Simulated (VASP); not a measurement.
# Band-edge properties of ZnBr2, part 3 of 3

The runs below take ZnBr2 at its given cell and follow the band edges through several levels. The start is a computed cell from the Materials Project.

VASP 6.6.1, plane waves and PAW; the level of theory is named at each step.

So far. Step 16 (Bands of the strained cell, strain along x 0.5 %): The run ends at a pressure of -1.76 GPa, with forces up to 0.0027 eV/Å. Step 18 (Bands of the strained cell): The run ends at a pressure of -1.65 GPa, with forces up to 0.0028 eV/Å.

**19. Strained cell, atoms relaxed**

The input, INCAR:

```
SYSTEM = ZnBr2
PREC = Accurate
ENCUT = 400
EDIFF = 1E-06
NELM = 100
ISMEAR = 0
SIGMA = 0.02
LREAL = .FALSE.
ALGO = Normal
GGA = PS
NBANDS = 19
LORBIT = 11
LWAVE = .FALSE.
LCHARG = .FALSE.
KPAR = 4
IBRION = 2
NSW = 30
ISIF = 2
EDIFFG = -0.003
```

The input, POSCAR:

```
ZnBr2
1.0
    3.1604700000     -2.1512346600      0.0000000000
    3.1604700000      2.1512346600      0.0000000000
   -1.2406700000      0.0000000000      6.9558430000
Zn Br
1 2
Direct
    0.0000000000      0.0000000000      0.0000000000
    0.2703384834      0.2703384834      0.7969717345
    0.7296615166      0.7296615166      0.2030282655
```

The input, KPOINTS:

```
Automatic mesh
0
Gamma
8 8 4
0 0 0
```

Potentials, in the order of the species: Zn and Br (PBE family, release 64).

Command:

```bash
mpirun -np 4 vasp_std
```

It took 27 s on 4 MPI ranks of Intel Xeon 6975P-C (Granite Rapids), shared host; peak memory 1 GiB.

**20. Bands of the strained cell**

Edit INCAR of step 19 so:

```diff
@@ -10,3 +10,3 @@
 GGA = PS
-NBANDS = 19
+NBANDS = 26
 LORBIT = 11
@@ -15,5 +15,2 @@
 KPAR = 4
-IBRION = 2
-NSW = 30
 ISIF = 2
-EDIFFG = -0.003
```

The input, POSCAR:

```
ZnBr2
1.0
    3.1604700000     -2.1512346600      0.0000000000
    3.1604700000      2.1512346600      0.0000000000
   -1.2406700000      0.0000000000      6.9558430000
Zn Br
1 2
Direct
    0.0000000000      0.0000000000      0.0000000000
    0.2691666096      0.2691666096      0.7970669894
    0.7308333904      0.7308333904      0.2029330106
```

KPOINTS is that of step 19.

The input, KPOINTS_OPT:

```
Line mode
16
Line-mode
Reciprocal
  0.00000000   0.00000000   0.00000000 GAMMA
 -0.50000000  -0.50000000   0.00000000 Y

 -0.50000000  -0.50000000   0.00000000 Y
 -0.52461403  -0.52461403   0.31338310 F

 -0.52461403  -0.52461403   0.31338310 F
 -0.50000000  -0.50000000   0.50000000 L

 -0.50000000  -0.50000000   0.50000000 L
 -0.64926119  -0.35073881   0.50000000 I

 -0.35073881   0.35073881   0.50000000 I1
  0.00000000   0.00000000   0.50000000 Z

  0.00000000   0.00000000   0.50000000 Z
 -0.47538597  -0.47538597   0.68661690 F1

 -0.50000000  -0.50000000   0.00000000 Y
 -0.63048746  -0.36951254   0.00000000 X1

 -0.36951254   0.36951254   0.00000000 X
  0.00000000   0.00000000   0.00000000 GAMMA

  0.00000000   0.00000000   0.00000000 GAMMA
 -0.50000000   0.00000000   0.00000000 N

 -0.50000000   0.00000000   0.50000000 M
  0.00000000   0.00000000   0.00000000 GAMMA
```

Command:

```bash
mpirun -np 4 vasp_std
```

The job ended after 25 s (4 MPI ranks; peak memory 1.3 GiB; 98 s of CPU time).

The electronic bands at the labelled points (eV, zero at the valence-band top; v1 is the highest filled band, c1 the lowest empty one):

```tsv
point	v4	v3	v2	v1	c1	c2	c3	c4
Γ	-0.51	-0.31	-0.17	-0.09	3.09	4.96	6.37	8.23
0.53 of the way	-1.56	-1.20	-0.42	-0.29	4.10	5.60	7.59	7.90
Y	-2.17	-1.39	-0.59	-0.27	3.31	5.54	7.41	7.63
0.47 of the way	-2.17	-1.39	-0.60	-0.31	3.35	5.62	7.49	7.68
F	-2.14	-1.39	-0.63	-0.41	3.45	5.81	7.76	7.83
0.47 of the way	-2.14	-1.40	-0.65	-0.45	3.48	5.88	7.91	7.98
L	-2.14	-1.40	-0.65	-0.46	3.49	5.91	7.95	8.11
0.47 of the way	-2.31	-1.58	-0.61	-0.37	3.75	6.36	7.61	8.37
I	-2.44	-1.92	-0.47	-0.33	4.28	7.33	7.48	8.47
jump to I1	-2.44	-1.92	-0.47	-0.33	4.28	7.33	7.48	8.47
0.47 of the way	-1.59	-1.26	-0.50	-0.27	4.52	7.05	7.32	7.58
Z	-0.49	-0.35	-0.34	-0.15	3.69	4.98	6.40	7.63
0.53 of the way	-1.48	-1.15	-0.52	-0.43	4.20	6.09	7.58	7.82
F1	-2.14	-1.39	-0.63	-0.41	3.45	5.81	7.76	7.83
jump to Y	-2.17	-1.39	-0.59	-0.27	3.31	5.54	7.41	7.63
0.47 of the way	-2.28	-1.48	-0.63	-0.26	3.52	5.92	7.47	7.63
X1	-2.43	-1.76	-0.59	-0.36	4.06	6.96	7.51	8.05
jump to X	-2.43	-1.76	-0.59	-0.36	4.06	6.96	7.51	8.05
0.47 of the way	-1.77	-1.37	-0.72	-0.16	4.61	6.85	7.67	8.97
Γ	-0.51	-0.31	-0.17	-0.09	3.09	4.96	6.37	8.23
0.47 of the way	-1.43	-0.83	-0.23	-0.08	4.09	5.87	6.79	8.55
N	-1.87	-0.86	-0.54	-0.05	3.87	6.36	8.25	8.61
jump to M	-1.85	-0.77	-0.34	0.00	3.62	5.99	7.84	8.00
0.47 of the way	-1.58	-0.80	-0.21	-0.07	4.17	5.73	6.94	8.74
Γ	-0.51	-0.31	-0.17	-0.09	3.09	4.96	6.37	8.23
```

Of the projections kept (Zn, Br), the largest for each band there; the rest of the weight can lie on other orbitals:

```tsv
point	v4	v3	v2	v1	c1	c2	c3	c4
Γ	Br 0.89	Br 0.98	Br 0.85	Br 1.00	Zn 0.51	Zn 0.64	Zn 0.71	Br 0.62
Y	Br 0.90	Br 0.93	Br 0.91	Br 0.87	Zn 0.58	Zn 0.50	Br 0.71	Zn 0.52
F	Br 0.90	Br 0.93	Br 0.91	Br 0.87	Zn 0.58	Zn 0.50	Br 0.71	Zn 0.51
L	Br 0.90	Br 0.93	Br 0.91	Br 0.87	Zn 0.58	Zn 0.51	Zn 0.51	Br 0.72
I	Br 0.82	Br 0.89	Br 0.94	Br 0.89	Zn 0.52	Br 0.52	Zn 0.51	Br 0.62
I1	Br 0.82	Br 0.89	Br 0.94	Br 0.89	Zn 0.52	Br 0.52	Zn 0.51	Br 0.62
```

Between step 8 and this run (strain along y 0.5 %) the value for the least gap on mesh and path moves from 3.08 eV to 3.09 eV.

**21. Strained cell, atoms relaxed**

Edit INCAR of step 20 so:

```diff
@@ -10,3 +10,3 @@
 GGA = PS
-NBANDS = 26
+NBANDS = 19
 LORBIT = 11
@@ -15,2 +15,5 @@
 KPAR = 4
+IBRION = 2
+NSW = 30
 ISIF = 2
+EDIFFG = -0.003
```

The input, POSCAR:

```
ZnBr2
1.0
    3.1604700000     -2.1405320000      0.0000000000
    3.1604700000      2.1405320000      0.0000000000
   -1.2406700000      0.0000000000      6.9210637850
Zn Br
1 2
Direct
    0.0000000000      0.0000000000      0.0000000000
    0.2703384834      0.2703384834      0.7969717345
    0.7296615166      0.7296615166      0.2030282655
```

KPOINTS is that of step 20.

Command:

```bash
mpirun -np 4 vasp_std
```

Elapsed: 25 s, on 4 MPI ranks; peak memory 0.99 GiB.

**22. Bands of the strained cell**

Edit INCAR of step 21 so:

```diff
@@ -10,3 +10,3 @@
 GGA = PS
-NBANDS = 19
+NBANDS = 26
 LORBIT = 11
@@ -15,5 +15,2 @@
 KPAR = 4
-IBRION = 2
-NSW = 30
 ISIF = 2
-EDIFFG = -0.003
```

The input, POSCAR:

```
ZnBr2
1.0
    3.1604700000     -2.1405320000      0.0000000000
    3.1604700000      2.1405320000      0.0000000000
   -1.2406700000      0.0000000000      6.9210637850
Zn Br
1 2
Direct
    0.0000000000      0.0000000000      0.0000000000
    0.2702424053      0.2702424053      0.7959869180
    0.7297575947      0.7297575947      0.2040130820
```

KPOINTS is that of step 21.

The input, KPOINTS_OPT:

```
Line mode
16
Line-mode
Reciprocal
  0.00000000   0.00000000   0.00000000 GAMMA
 -0.50000000  -0.50000000   0.00000000 Y

 -0.50000000  -0.50000000   0.00000000 Y
 -0.52486203  -0.52486203   0.31348045 F

 -0.52486203  -0.52486203   0.31348045 F
 -0.50000000  -0.50000000   0.50000000 L

 -0.50000000  -0.50000000   0.50000000 L
 -0.65041159  -0.34958841   0.50000000 I

 -0.34958841   0.34958841   0.50000000 I1
  0.00000000   0.00000000   0.50000000 Z

  0.00000000   0.00000000   0.50000000 Z
 -0.47513797  -0.47513797   0.68651955 F1

 -0.50000000  -0.50000000   0.00000000 Y
 -0.63163692  -0.36836308   0.00000000 X1

 -0.36836308   0.36836308   0.00000000 X
  0.00000000   0.00000000   0.00000000 GAMMA

  0.00000000   0.00000000   0.00000000 GAMMA
 -0.50000000   0.00000000   0.00000000 N

 -0.50000000   0.00000000   0.50000000 M
  0.00000000   0.00000000   0.00000000 GAMMA
```

Command:

```bash
mpirun -np 4 vasp_std
```

Wall time 28 s (4 MPI ranks); peak memory 1.2 GiB.

The run ends at a pressure of -1.68 GPa, with forces up to 0.0027 eV/Å.

**23. Strained cell, atoms relaxed**

Edit INCAR of step 22 so:

```diff
@@ -10,3 +10,3 @@
 GGA = PS
-NBANDS = 26
+NBANDS = 19
 LORBIT = 11
@@ -15,2 +15,5 @@
 KPAR = 4
+IBRION = 2
+NSW = 30
 ISIF = 2
+EDIFFG = -0.003
```

The input, POSCAR:

```
ZnBr2
1.0
    3.1604700000     -2.1405320000      0.0000000000
    3.1604700000      2.1405320000      0.0000000000
   -1.2406700000      0.0000000000      6.9906222150
Zn Br
1 2
Direct
    0.0000000000      0.0000000000      0.0000000000
    0.2703384834      0.2703384834      0.7969717345
    0.7296615166      0.7296615166      0.2030282655
```

KPOINTS is that of step 22.

Command:

```bash
mpirun -np 4 vasp_std
```

The job ended after 17 s (4 MPI ranks; peak memory 0.98 GiB).

**24. Bands of the strained cell**

Edit INCAR of step 23 so:

```diff
@@ -10,3 +10,3 @@
 GGA = PS
-NBANDS = 19
+NBANDS = 26
 LORBIT = 11
@@ -15,5 +15,2 @@
 KPAR = 4
-IBRION = 2
-NSW = 30
 ISIF = 2
-EDIFFG = -0.003
```

The input, POSCAR:

```
ZnBr2
1.0
    3.1604700000     -2.1405320000      0.0000000000
    3.1604700000      2.1405320000      0.0000000000
   -1.2406700000      0.0000000000      6.9906222150
Zn Br
1 2
Direct
    0.0000000000      0.0000000000      0.0000000000
    0.2701680880      0.2701680880      0.7978460766
    0.7298319120      0.7298319120      0.2021539234
```

KPOINTS is that of step 23.

The input, KPOINTS_OPT:

```
Line mode
16
Line-mode
Reciprocal
  0.00000000   0.00000000   0.00000000 GAMMA
 -0.50000000  -0.50000000   0.00000000 Y

 -0.50000000  -0.50000000   0.00000000 Y
 -0.52436972  -0.52436972   0.31328720 F

 -0.52436972  -0.52436972   0.31328720 F
 -0.50000000  -0.50000000   0.50000000 L

 -0.50000000  -0.50000000   0.50000000 L
 -0.65011279  -0.34988721   0.50000000 I

 -0.34988721   0.34988721   0.50000000 I1
  0.00000000   0.00000000   0.50000000 Z

  0.00000000   0.00000000   0.50000000 Z
 -0.47563028  -0.47563028   0.68671280 F1

 -0.50000000  -0.50000000   0.00000000 Y
 -0.63170989  -0.36829011   0.00000000 X1

 -0.36829011   0.36829011   0.00000000 X
  0.00000000   0.00000000   0.00000000 GAMMA

  0.00000000   0.00000000   0.00000000 GAMMA
 -0.50000000   0.00000000   0.00000000 N

 -0.50000000   0.00000000   0.50000000 M
  0.00000000   0.00000000   0.00000000 GAMMA
```

Command:

```bash
mpirun -np 4 vasp_std
```

It took 25 s on 4 MPI ranks; peak memory 1.3 GiB.

The run ends at a pressure of -1.66 GPa, with forces up to 0.0024 eV/Å.

**25. Deformation of the gap**

This step: gap under strain, PBEsol; plane waves and PAW (VASP 6.6.1).

The slopes are differences of the gaps above.

Derived from the runs above.

Linear strain along the axis, or along all three; slopes differ where strain splits an edge or moves it to another point. Gap under strain:

```tsv
strain	gap at -0.5 % (eV)	gap unstrained (eV)	gap at +0.5 % (eV)	slope under compression (eV per unit strain)	slope under tension (eV per unit strain)
hydrostatic	3.089	3.085	3.083	-0.78	-0.44
along x	3.098	3.085	3.072	-2.58	-2.48
along y	3.089	3.085	3.086	-0.92	0.28
along z	3.076	3.085	3.095	1.8	2.14
```

**26. Orbitals for bands with HSE06**

This step: PBE; plane waves and PAW (Zn, Br) (VASP 6.6.1).

The hybrid starts from PBE orbitals, which saves many expensive cycles.

The input, INCAR:

```
SYSTEM = ZnBr2
PREC = Accurate
ENCUT = 400
EDIFF = 1E-05
NELM = 100
ISMEAR = 0
SIGMA = 0.02
LREAL = .FALSE.
ALGO = Normal
GGA = PE
NBANDS = 19
LORBIT = 11
LWAVE = .TRUE.
LCHARG = .FALSE.
KPAR = 4
```

The input, POSCAR:

```
ZnBr2
1.0
    3.1604700000     -2.1405320000      0.0000000000
    3.1604700000      2.1405320000      0.0000000000
   -1.2406700000      0.0000000000      6.9558430000
Zn Br
1 2
Direct
    0.0000000000      0.0000000000      0.0000000000
    0.2703384834      0.2703384834      0.7969717345
    0.7296615166      0.7296615166      0.2030282655
```

The input, KPOINTS:

```
Automatic mesh
0
Gamma
4 4 2
0 0 0
```

Command:

```bash
mpirun -np 4 vasp_std
```

Wall time 3.2 s (4 MPI ranks); peak memory 0.71 GiB; 10 s of CPU time.

A gap read on the k-mesh alone can miss the band edges.

This step gave:

```
SCF cycles                     : 12
bands                          : 19
irreducible k-points           : 14
free energy (TOTEN)            : -6.742 eV
Fermi energy                   : -1.002 eV
pressure                       : 0.4535 GPa
gap on the k-mesh              : 3.160 eV
least direct gap on the k-mesh : 3.256 eV
```

Force by atom:

```tsv
atom	x (eV/Å)	y (eV/Å)	z (eV/Å)	size
Zn1	0.000	0.000	0.000	0.000
Br2	0.062	0.000	-0.287	0.293
Br3	-0.062	0.000	0.287	0.293
```

At this level the gap is 3.16 eV on the k-mesh of the self-consistent run, which can miss the band edges.

**27. Bands with HSE06**

This step: HSE06; plane waves and PAW (Zn, Br) (VASP 6.6.1).

A quarter of screened exact exchange corrects much of the semilocal gap error; its cost forces a coarser mesh.

The input, INCAR:

```
SYSTEM = ZnBr2
PREC = Accurate
ENCUT = 400
EDIFF = 1E-06
NELM = 100
ISMEAR = 0
SIGMA = 0.02
LREAL = .FALSE.
ALGO = Normal
LHFCALC = .TRUE.
AEXX = 0.25
GGA = PE
HFSCREEN = 0.2
LASPH = .TRUE.
NBANDS = 19
PRECFOCK = Fast
LORBIT = 11
LWAVE = .FALSE.
LCHARG = .FALSE.
KPAR = 4
ISIF = 2
```

POSCAR is that of step 26.

KPOINTS is that of step 26.

The input, KPOINTS_OPT:

```
Line mode
8
Line-mode
Reciprocal
  0.00000000   0.00000000   0.00000000 GAMMA
 -0.50000000  -0.50000000   0.00000000 Y

 -0.50000000  -0.50000000   0.00000000 Y
 -0.52461403  -0.52461403   0.31338310 F

 -0.52461403  -0.52461403   0.31338310 F
 -0.50000000  -0.50000000   0.50000000 L

 -0.50000000  -0.50000000   0.50000000 L
 -0.65026107  -0.34973893   0.50000000 I

 -0.34973893   0.34973893   0.50000000 I1
  0.00000000   0.00000000   0.50000000 Z

  0.00000000   0.00000000   0.50000000 Z
 -0.47538597  -0.47538597   0.68661690 F1

 -0.50000000  -0.50000000   0.00000000 Y
 -0.63167368  -0.36832632   0.00000000 X1

 -0.36832632   0.36832632   0.00000000 X
  0.00000000   0.00000000   0.00000000 GAMMA

  0.00000000   0.00000000   0.00000000 GAMMA
 -0.50000000   0.00000000   0.00000000 N

 -0.50000000   0.00000000   0.50000000 M
  0.00000000   0.00000000   0.00000000 GAMMA
```

The WAVECAR or CHGCAR of an earlier step is read.

Command:

```bash
mpirun -np 4 vasp_std
```

Wall time 3.2 min (4 MPI ranks); peak memory 1.3 GiB.

The k-mesh is coarse for exact exchange; levels may shift by about 0.1 eV on a finer one.

This step gave:

- SCF cycles: 10
- free energy (TOTEN): -8.642 eV
- Fermi energy: -1.932 eV
- pressure: -0.4939 GPa
- least gap on mesh and path: 4.443 eV
- least direct gap on mesh and path: 4.537 eV

Electronic bands along the path, in eV, zero at the valence-band top; v1 is the highest filled band, c1 the lowest empty one:

```tsv
point	v4	v3	v2	v1	c1	c2	c3	c4
Γ	-0.58	-0.31	-0.18	-0.09	4.44	6.33	7.84	9.57
0.57 of the way	-1.73	-1.34	-0.48	-0.32	5.44	6.97	9.16	9.29
Y	-2.27	-1.48	-0.66	-0.31	4.65	6.88	8.66	9.10
0.43 of the way	-2.27	-1.47	-0.67	-0.35	4.69	6.95	8.73	9.15
F	-2.24	-1.46	-0.69	-0.46	4.81	7.17	9.04	9.34
0.43 of the way	-2.24	-1.47	-0.71	-0.50	4.85	7.24	9.26	9.42
L	-2.24	-1.47	-0.72	-0.53	4.87	7.28	9.46	9.47
0.43 of the way	-2.41	-1.63	-0.68	-0.44	5.11	7.71	9.08	9.74
I	-2.62	-2.01	-0.52	-0.37	5.74	8.81	8.90	9.80
jump to I1	-2.62	-2.01	-0.52	-0.37	5.74	8.81	8.90	9.80
0.43 of the way	-1.80	-1.34	-0.55	-0.30	6.01	8.29	8.96	9.35
Z	-0.55	-0.35	-0.33	-0.16	5.11	6.36	7.88	8.87
0.57 of the way	-1.65	-1.26	-0.56	-0.49	5.58	7.52	9.05	9.19
F1	-2.24	-1.46	-0.69	-0.46	4.81	7.17	9.04	9.34
jump to Y	-2.27	-1.48	-0.66	-0.31	4.65	6.88	8.66	9.10
0.43 of the way	-2.39	-1.55	-0.69	-0.30	4.86	7.22	8.77	9.03
X1	-2.60	-1.85	-0.65	-0.40	5.50	8.43	8.93	9.36
jump to X	-2.60	-1.85	-0.65	-0.40	5.50	8.43	8.93	9.36
0.43 of the way	-1.99	-1.46	-0.78	-0.21	6.12	8.39	9.41	10.32
Γ	-0.58	-0.31	-0.18	-0.09	4.44	6.33	7.84	9.57
0.43 of the way	-1.33	-0.85	-0.25	-0.08	5.46	7.24	8.06	9.93
N	-1.90	-0.92	-0.61	-0.06	5.28	7.81	9.59	9.91
jump to M	-1.87	-0.83	-0.41	0.00	5.00	7.38	9.24	9.29
0.43 of the way	-1.65	-0.87	-0.26	-0.06	5.58	7.13	8.49	10.37
Γ	-0.58	-0.31	-0.18	-0.09	4.44	6.33	7.84	9.57
```

Of the projections kept (Zn, Br), the largest for each band there; the rest of the weight can lie on other orbitals:

```tsv
point	v4	v3	v2	v1	c1	c2	c3	c4
Γ	Br 0.92	Br 0.98	Br 0.88	Br 1.00	Zn 0.53	Zn 0.62	Zn 0.70	Br 0.60
Y	Br 0.91	Br 0.94	Br 0.93	Br 0.90	Zn 0.62	Zn 0.50	Br 0.72	Zn 0.52
F	Br 0.91	Br 0.94	Br 0.93	Br 0.90	Zn 0.61	Zn 0.50	Br 0.72	Zn 0.51
L	Br 0.91	Br 0.94	Br 0.93	Br 0.90	Zn 0.61	Zn 0.51	Br 0.72	Zn 0.51
I	Br 0.87	Br 0.90	Br 0.96	Br 0.92	Zn 0.55	Br 0.52	Zn 0.51	Br 0.63
I1	Br 0.87	Br 0.90	Br 0.96	Br 0.92	Zn 0.55	Br 0.52	Zn 0.51	Br 0.63
```

Force by atom:

```tsv
atom	x (eV/Å)	y (eV/Å)	z (eV/Å)	size
Zn1	0.000	0.000	0.000	0.000
Br2	0.010	0.000	-0.141	0.142
Br3	-0.010	0.000	0.141	0.142
```

At this level the gap is 4.44 eV. Forces of up to 0.14 eV/Å remain, so this geometry is not at rest at this level.

**28. What came out**

```json
{"gap, PBEsol": "3.08 eV", "gap with spin-orbit coupling": "3.03 eV", "gap, HSE06 without spin-orbit coupling": "4.44 eV", "electron masses, over edge bands and x, y, z, with spin-orbit coupling": "0.29 to 0.52 electron masses", "hole masses, over edge bands and x, y, z, with spin-orbit coupling": "0.73 to 3.4 electron masses", "mean electronic dielectric constant": "3.56"}
```

**Reading.** In this C2/m structure, which need not be the stable phase, the PBEsol gap is 3.08 eV and indirect; the smallest direct gap is 3.18 eV. Spin-orbit coupling changes the gap by -0.06 eV. HSE06, on a coarser mesh, gives 4.44 eV, 1.36 eV more. The two step lengths give masses within 3 % of each other, so the edges are near parabolic along x, y and z; other directions were not tested. Stretching all axes by 0.5 % moves the gap by -2 meV. Where a small direct gap sets a mass, a semilocal functional that makes the gap too small makes the mass too light; phonons, excitons and temperature are left out.

[Lines on the potential files, build, host, timing and source positions are cut from VASP's logs without a mark.]

[Logs are printed without paths, hosts, clocks, repeated set-up lines and the standing remarks that a program may print on its own settings, such as how far it seeks lower states.]

[Hosts, paths, dates, database ids (printed as entryN), source tags and the programs' standing remarks are cut or masked in the printed files.]

[In band tables of VASP the shares of atoms and orbitals are scaled to a sum of 1 inside the atoms' spheres.]
